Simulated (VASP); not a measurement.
# TiSb (P6_3/mmc) in VASP: further runs

Runs on TiSb. Level: r2SCAN. Tasks: single point.

All numbers are computed with VASP 6.6.1; they aren't measurements. Logs are shortened: lines on timing, memory, paths and dates and some standing lists are left out, and cuts for length are marked.

## (1) The cell of the first run

The structure is hexagonal, space group P6_3/mmc (No. 194). The conventional cell has a = 4.094 Å, b = 4.094 Å, c = 6.127 Å, α = 90.00°, β = 90.00°, γ = 120.00°. Ti (site symmetry -3m) has 6 Sb at 2.82 Å and 2 Ti at 3.06 Å within 3.7 Å. Sb (site symmetry -6m2) has 6 Ti at 2.82 Å within 3.7 Å.

## (2) Single point, r2SCAN (biaxial strain in the a-b plane: +1.0 %, then relaxed in part)

The input, POSCAR:

```
TiSb
1.0
    4.0943188502      0.0000000000      0.0000000000
   -2.0471594251      3.5457841355      0.0000000000
    0.0000000000      0.0000000000      6.1274140827
Ti Sb
2 2
Direct
    0.0000000000      0.0000000000      0.0000000000
    0.0000000000      0.0000000000      0.5000000000
    0.3333333333      0.6666666667      0.2500000000
    0.6666666667      0.3333333333      0.7500000000
```

The input, INCAR.step1:

```
ALGO     = Normal         # electronic algorithm
EDIFF    = 1E-5           # SCF threshold, eV
ENCUT    = 550            # plane-wave cutoff, eV
GGA      = PE             # functional
GGA_COMPAT= False        
ISMEAR   = 0              # smearing method
LASPH    = True           # aspherical terms in the spheres
LCHARG   = False          # write CHGCAR
LREAL    = False          # projectors in reciprocal space
LWAVE    = True           # write WAVECAR
NBANDS   = 25             # bands
NELM     = 120            # most SCF steps
PREC     = Accurate       # precision mode
SIGMA    = 0.1            # smearing width, eV
```

The input, INCAR.step2:

```
ALGO     = Normal         # electronic algorithm
EDIFF    = 1E-6           # SCF threshold, eV
ENCUT    = 550            # plane-wave cutoff, eV
GGA_COMPAT= False        
ISIF     = 2              # what is computed and relaxed
ISMEAR   = 0              # smearing method
ISTART   = 1            
LASPH    = True           # aspherical terms in the spheres
LCHARG   = True           # write CHGCAR
LELF     = True           # ELF
LMIXTAU  = True         
LREAL    = False          # projectors in reciprocal space
LVHAR    = True         
LWAVE    = False          # write WAVECAR
METAGGA  = R2SCAN         # meta-GGA
NBANDS   = 25             # bands
NELM     = 120            # most SCF steps
PREC     = Accurate       # precision mode
SIGMA    = 0.1            # smearing width, eV
```

The input, KPOINTS:

```
k-points
0
Gamma
  12 12 8
```

Potentials or basis: VASP PAW PBE potentials, release 64 (Ti_sv, Sb).

Command:

```bash
$ cat potpaw_PBE.64/Ti_sv/POTCAR potpaw_PBE.64/Sb/POTCAR > POTCAR
$ cp INCAR.step1 INCAR
$ mpirun -np 1 vasp_std > vasp.out
$ cp INCAR.step2 INCAR
$ mpirun -np 1 vasp_std > vasp.out
```

OUTCAR:

```text
EDIFF = 1E-6
   ENCUT = 550
   ISIF = 2
   ISMEAR = 0
   ISTART = 1
   LASPH = True
   LREAL = False
   METAGGA = R2SCAN
   NELM = 120
   PREC = Accurate

 ion  position               nearest neighbor table
   1  0.000  0.000  0.000-   3 2.82   4 2.82   4 2.82   3 2.82   4 2.82   3 2.82
   2  0.000  0.000  0.500-   3 2.82   4 2.82   4 2.82   3 2.82   4 2.82   3 2.82
   3  0.333  0.667  0.250-   1 2.82   2 2.82   1 2.82   2 2.82   1 2.82   2 2.82
   4  0.667  0.333  0.750-   1 2.82   2 2.82   1 2.82   2 2.82   1 2.82   2 2.82

  LATTYP: Found a hexagonal cell.
 ALAT       =     4.0943188502
 C/A-ratio  =     1.4965649494

  Lattice vectors:

 A1 = (   4.0943188502,   0.0000000000,   0.0000000000)
 A2 = (  -2.0471594251,   3.5457841355,   0.0000000000)
 A3 = (   0.0000000000,   0.0000000000,   6.1274140827)

Analysis of symmetry for initial positions (statically):
=====================================================================
 Subroutine PRICEL returns:
 Original cell was already a primitive cell.

 Routine SETGRP: Setting up the symmetry group for a
 hexagonal supercell.

 Subroutine GETGRP returns: Found 24 space group operations
 (whereof 12 operations were pure point group operations)
 out of a pool of 24 trial point group operations.

The static configuration has the point symmetry D_3d.
 The point group associated with its full space group is D_6h.

Analysis of symmetry for dynamics (positions and initial velocities):
=====================================================================
 Subroutine PRICEL returns:
 Original cell was already a primitive cell.

 Routine SETGRP: Setting up the symmetry group for a
 hexagonal supercell.

 Subroutine GETGRP returns: Found 24 space group operations
 (whereof 12 operations were pure point group operations)
 out of a pool of 24 trial point group operations.

The dynamic configuration has the point symmetry D_3d.
 The point group associated with its full space group is D_6h.

 Subroutine INISYM returns: Found 24 space group operations
 (whereof 12 operations are pure point group operations),
 and found     1 'primitive' translations

----------------------------------------------------------------------------------------

                                     Primitive cell

  volume of cell :      88.9552

  direct lattice vectors                    reciprocal lattice vectors
     4.094318850  0.000000000  0.000000000     0.244240870  0.141012532  0.000000000
    -2.047159425  3.545784135  0.000000000     0.000000000  0.282025065  0.000000000
     0.000000000  0.000000000  6.127414083     0.000000000  0.000000000  0.163200983

  length of vectors
     4.094318850  4.094318850  6.127414083     0.282025065  0.282025065  0.163200983

  position of ions in fractional coordinates (direct lattice)
     0.000000000  0.000000000  0.000000000
     0.000000000  0.000000000  0.500000000
     0.333333333  0.666666667  0.250000000
     0.666666667  0.333333333  0.750000000

  ion indices of the primitive-cell ions
   primitive index   ion index
                 1           1
                 2           2
                 3           3
                 4           4

----------------------------------------------------------------------------------------

 KPOINTS: k-points

Automatic generation of k-mesh.
 Grid dimensions read from file:
 generate k-points for:   12   12    8

 Generating k-lattice:

  Cartesian coordinates                     Fractional coordinates (reciprocal lattice)
     0.020353406  0.011751044  0.000000000     0.083333333  0.000000000  0.000000000
     0.000000000  0.023502089  0.000000000     0.000000000  0.083333333  0.000000000
     0.000000000  0.000000000  0.020400123     0.000000000  0.000000000  0.125000000

  Length of vectors
     0.023502089  0.023502089  0.020400123

  Shift w.r.t. Gamma in fractional coordinates (k-lattice)
     0.000000000  0.000000000  0.000000000

 Subroutine IBZKPT returns following result:
 ===========================================

 Found     95 irreducible k-points:

 Following reciprocal coordinates:
            Coordinates               Weight
  0.000000  0.000000  0.000000      1.000000
  0.083333  0.000000  0.000000      6.000000
  0.166667  0.000000  0.000000      6.000000
  0.250000  0.000000  0.000000      6.000000
  0.333333  0.000000  0.000000      6.000000
  0.416667  0.000000  0.000000      6.000000
[... 16 lines left out ...]
  0.250000  0.000000  0.125000     12.000000
  0.333333  0.000000  0.125000     12.000000
 [... further k-points ...]
   k-points           NKPTS =     95   k-points in BZ     NKDIM =     95   number of bands    NBANDS=     25
   number of dos      NEDOS =    301   number of ions     NIONS =      4
   total plane-waves  NPLWV =  49152
   dimension x,y,z NGX =    32 NGY =   32 NGZ =   48
   dimension x,y,z NGXF=    64 NGYF=   64 NGZF=   96
   ions per type =               2   2
   NGX,Y,Z   is equivalent  to a cutoff of  12.99, 12.99, 13.02 a.u.
   NGXF,Y,Z  is equivalent  to a cutoff of  25.99, 25.99, 26.05 a.u.
 SYSTEM =  unknown system
   PREC   = accura    normal or accurate (medium, high low for compatibility)
   ISTART =      1    job   : 0-new  1-cont  2-samecut
   ICHARG =      0    charge: 1-file 2-atom 10-const
   ISPIN  =      1    spin polarized calculation?
   LNONCOLLINEAR =      F non collinear calculations
   LSORBIT =      F    spin-orbit coupling
   LASPH  =      T    aspherical Exc in radial PAW
   ENCUT  =  550.0 eV  40.42 Ry    6.36 a.u.   7.83  7.83 11.72*2*pi/ulx,y,z
   NELM   =    120;   NELMIN=  2; NELMDL=  0     # of ELM steps
   EDIFF  = 0.1E-05   stopping-criterion for ELM
   LREAL  =      F    real-space projection
   EDIFFG = 0.1E-04   stopping-criterion for IOM
   NSW    =      0    number of steps for IOM
   IBRION =     -1    ionic relax: 0-MD 1-quasi-New 2-CG
   NFREE  =      0    steps in history (QN), initial steepest desc. (CG)
   ISIF   =      2    stress and relaxation
   ISYM   =      2    0-nonsym 1-usesym 2-fastsym
   POTIM  = 0.5000    time-step for ionic-motion
   TEBEG  =    0.0;   TEEND  =   0.0 temperature during run
   PSTRESS=    0.0 pullay stress
   NELECT =      34.0000    total number of electrons
   NUPDOWN=      -1.0000    fix difference up-down
   EMIN   =  10.00;   EMAX   =-10.00  energy-range for DOS
   EFERMI =   0.00;   METHOD = LEGACY
   ISMEAR =     0;   SIGMA  =   0.10  broadening in eV -4-tet -1-fermi 0-gaus
   EFERMI_NEDOS =   21; number of points for ismear=-14 and -15
   IALGO  =     38    algorithm
   IMIX   =      4    mixing-type and parameters
     AMIX     =   0.40;   BMIX     =  1.00
     AMIX_MAG =   1.60;   BMIX_MAG =  1.00
  volume/ion in A,a.u.               =      22.24       150.07
  Fermi-wavevector in a.u.,A,eV,Ry     =   1.188076  2.245137 19.204945  1.411524
  Thomas-Fermi vector in A             =   2.324213
   LORBIT       =      0    0 simple, 1 ext, 2 COOP (PROOUT), +10 PAW based schemes
   METAGGA = R2SCAN    functional components
   LHFCALC =     F    Hartree Fock is set to
   AEXX    =    0.0000 exact exchange contribution
   IVDW    =     0    specifies the selected vdW correction
   LEPSILON=     F    determine dielectric tensor
   LRPA    =     F    only Hartree local field effects (RPA)
 non-spin polarized calculation
 Gauss-broadening in eV      SIGMA  =   0.10
  energy-cutoff  :      550.00
  volume of cell :       88.96
 maximum number of plane-waves:      2634
 NGX is ok and might be reduce to    32
   NGX = 15   NGY = 15   NGZ = 23

 number of electron      33.9999995 magnetization

 Free energy of the ion-electron system (eV)
  ---------------------------------------------------
  ext. energy  EPLUGINS =         0.00000000
  ---------------------------------------------------
  free energy    TOTEN  =       -79.57829665 eV

  energy without entropy =      -79.56230568  energy(sigma->0) =      -79.57030116

 E-fermi :   8.4605     XC(G=0): -11.2053

 val. band max:        8.4484597123   @ k =   0.0833   0.0833   0.3750
 cond. band min:       8.4690757262   @ k =   0.0833   0.0000   0.3750
 fundamental gap:      0.0206160139
 Fermi energy:         8.4604561742

 k-point     1 :       0.0000    0.0000    0.0000
  band No.  band energies     occupation
      1     -51.4495      2.00000
      2     -51.4260      2.00000
      3     -26.7645      2.00000
      4     -26.7645      2.00000
      5     -26.7387      2.00000
      6     -26.7387      2.00000
[... 17 lines left out ...]
     24      11.4532      0.00000
     25      12.2335      0.00000

 k-point     2 :       0.0833    0.0000    0.0000
  band No.  band energies     occupation
      1     -51.4494      2.00000
      2     -51.4259      2.00000
      3     -26.7660      2.00000
      4     -26.7649      2.00000
      5     -26.7399      2.00000
      6     -26.7389      2.00000
[... 17 lines left out ...]
     24      11.4234      0.00000
     25      12.0661      0.00000

 k-point     3 :       0.1667    0.0000    0.0000
  band No.  band energies     occupation
      1     -51.4492      2.00000
      2     -51.4257      2.00000
      3     -26.7703      2.00000
      4     -26.7660      2.00000
      5     -26.7431      2.00000
      6     -26.7395      2.00000
[... 17 lines left out ...]
     24      11.4157      0.00000
     25      11.6427      0.00000

 k-point     4 :       0.2500    0.0000    0.0000
  band No.  band energies     occupation
      1     -51.4489      2.00000
      2     -51.4255      2.00000
      3     -26.7760      2.00000
      4     -26.7674      2.00000
      5     -26.7474      2.00000
      6     -26.7403      2.00000
[... 17 lines left out ...]
     24      11.1863      0.00000
     25      11.9155      0.00000

 k-point     5 :       0.3333    0.0000    0.0000
  band No.  band energies     occupation
      1     -51.4486      2.00000
      2     -51.4252      2.00000
      3     -26.7818      2.00000
      4     -26.7689      2.00000
      5     -26.7517      2.00000
      6     -26.7410      2.00000
[... 17 lines left out ...]
     24      10.9469      0.00000
     25      12.1319      0.00000

 k-point     6 :       0.4167    0.0000    0.0000
  band No.  band energies     occupation
      1     -51.4483      2.00000
      2     -51.4250      2.00000
      3     -26.7860      2.00000
      4     -26.7700      2.00000
      5     -26.7548      2.00000
      6     -26.7416      2.00000
[... 17 lines left out ...]
     24      10.9313      0.00000
     25      12.1542      0.00000
[... 393 lines left out ...]
 k-point    21 :       0.0833    0.0000    0.1250
  band No.  band energies     occupation
      1     -51.4485      2.00000
      2     -51.4268      2.00000
      3     -26.7651      2.00000
      4     -26.7639      2.00000
      5     -26.7409      2.00000
      6     -26.7399      2.00000
[... 17 lines left out ...]
     24      11.1176      0.00000
     25      12.2292      0.00000

 k-point    22 :       0.1667    0.0000    0.1250
  band No.  band energies     occupation
      1     -51.4483      2.00000
      2     -51.4266      2.00000
      3     -26.7692      2.00000
      4     -26.7650      2.00000
      5     -26.7441      2.00000
      6     -26.7405      2.00000
[... 17 lines left out ...]
     24      11.1189      0.00000
     25      11.7631      0.00000

 k-point    23 :       0.2500    0.0000    0.1250
  band No.  band energies     occupation
      1     -51.4480      2.00000
      2     -51.4263      2.00000
      3     -26.7749      2.00000
      4     -26.7664      2.00000
      5     -26.7485      2.00000
      6     -26.7413      2.00000
[... 17 lines left out ...]
     24      11.1091      0.00000
     25      11.9147      0.00000

 k-point    24 :       0.3333    0.0000    0.1250
  band No.  band energies     occupation
      1     -51.4477      2.00000
      2     -51.4261      2.00000
      3     -26.7807      2.00000
      4     -26.7678      2.00000
      5     -26.7529      2.00000
      6     -26.7421      2.00000
[... 17 lines left out ...]
     24      11.0026      0.00000
     25      12.1416      0.00000

 [... further k-points ...]
[... 5 lines left out ...]
  --------------------------------------------------------------------------------------
  -------------------------------------------------------------------------------------
  Total       -0.5078932     -0.5078932      0.1542561      0.0000000      0.0000000      0.0000000
  in kB       -9.1476978     -9.1476978      2.7783168      0.0000000      0.0000000      0.0000000
  external PRESSURE =      -5.1723596 kB  Pullay stress =       0.0000000 kB

 VOLUME and BASIS-vectors are now :
 -----------------------------------------------------------------------------
  energy-cutoff  :      550.00
  volume of cell :       88.96
      direct lattice vectors                 reciprocal lattice vectors
     4.094318850  0.000000000  0.000000000     0.244240870  0.141012532  0.000000000
    -2.047159425  3.545784135  0.000000000     0.000000000  0.282025065  0.000000000
     0.000000000  0.000000000  6.127414083     0.000000000  0.000000000  0.163200983

 POSITION                                       TOTAL-FORCE (eV/Angst)
 -----------------------------------------------------------------------------------
      0.00000      0.00000      0.00000        -0.000000      0.000000     -0.000000
      0.00000      0.00000      3.06371        -0.000000      0.000000     -0.000000
     -0.00000      2.36386      1.53185         0.000000     -0.000000      0.000000
      2.04716      1.18193      4.59556        -0.000000      0.000000      0.000000
 -----------------------------------------------------------------------------------
    total drift:                                0.000000     -0.000000      0.000000

  FREE ENERGIE OF THE ION-ELECTRON SYSTEM (eV)
  ---------------------------------------------------
  free  energy   TOTEN  =       -79.5782966487 eV

  energy  without entropy=      -79.5623056760  energy(sigma->0) =      -79.57030116
```

It took 9.3 min on 1 thread of AMD EPYC 9R45 (Zen 5), shared host; peak memory 0.33 GiB.

What came out:

```yaml
Free_energy: -79.5783 eV
Pressure: -0.5 GPa
Band_gap_on_the_k_mesh: zero (bands 17 and 18 overlap by 0.62 eV)
```

Caveat: the cell differs from its parent crystal (biaxial strain in the a-b plane: +1.0 %, then relaxed in part); the PAW data sets were made with another functional, which shifts forces and pressure a little; spin-orbit coupling is left out, which moves the levels of the heavy elements.

(Part 1 of 2 ends here.)

The gap in the log of VASP goes by the Fermi energy; the results here count the filled bands.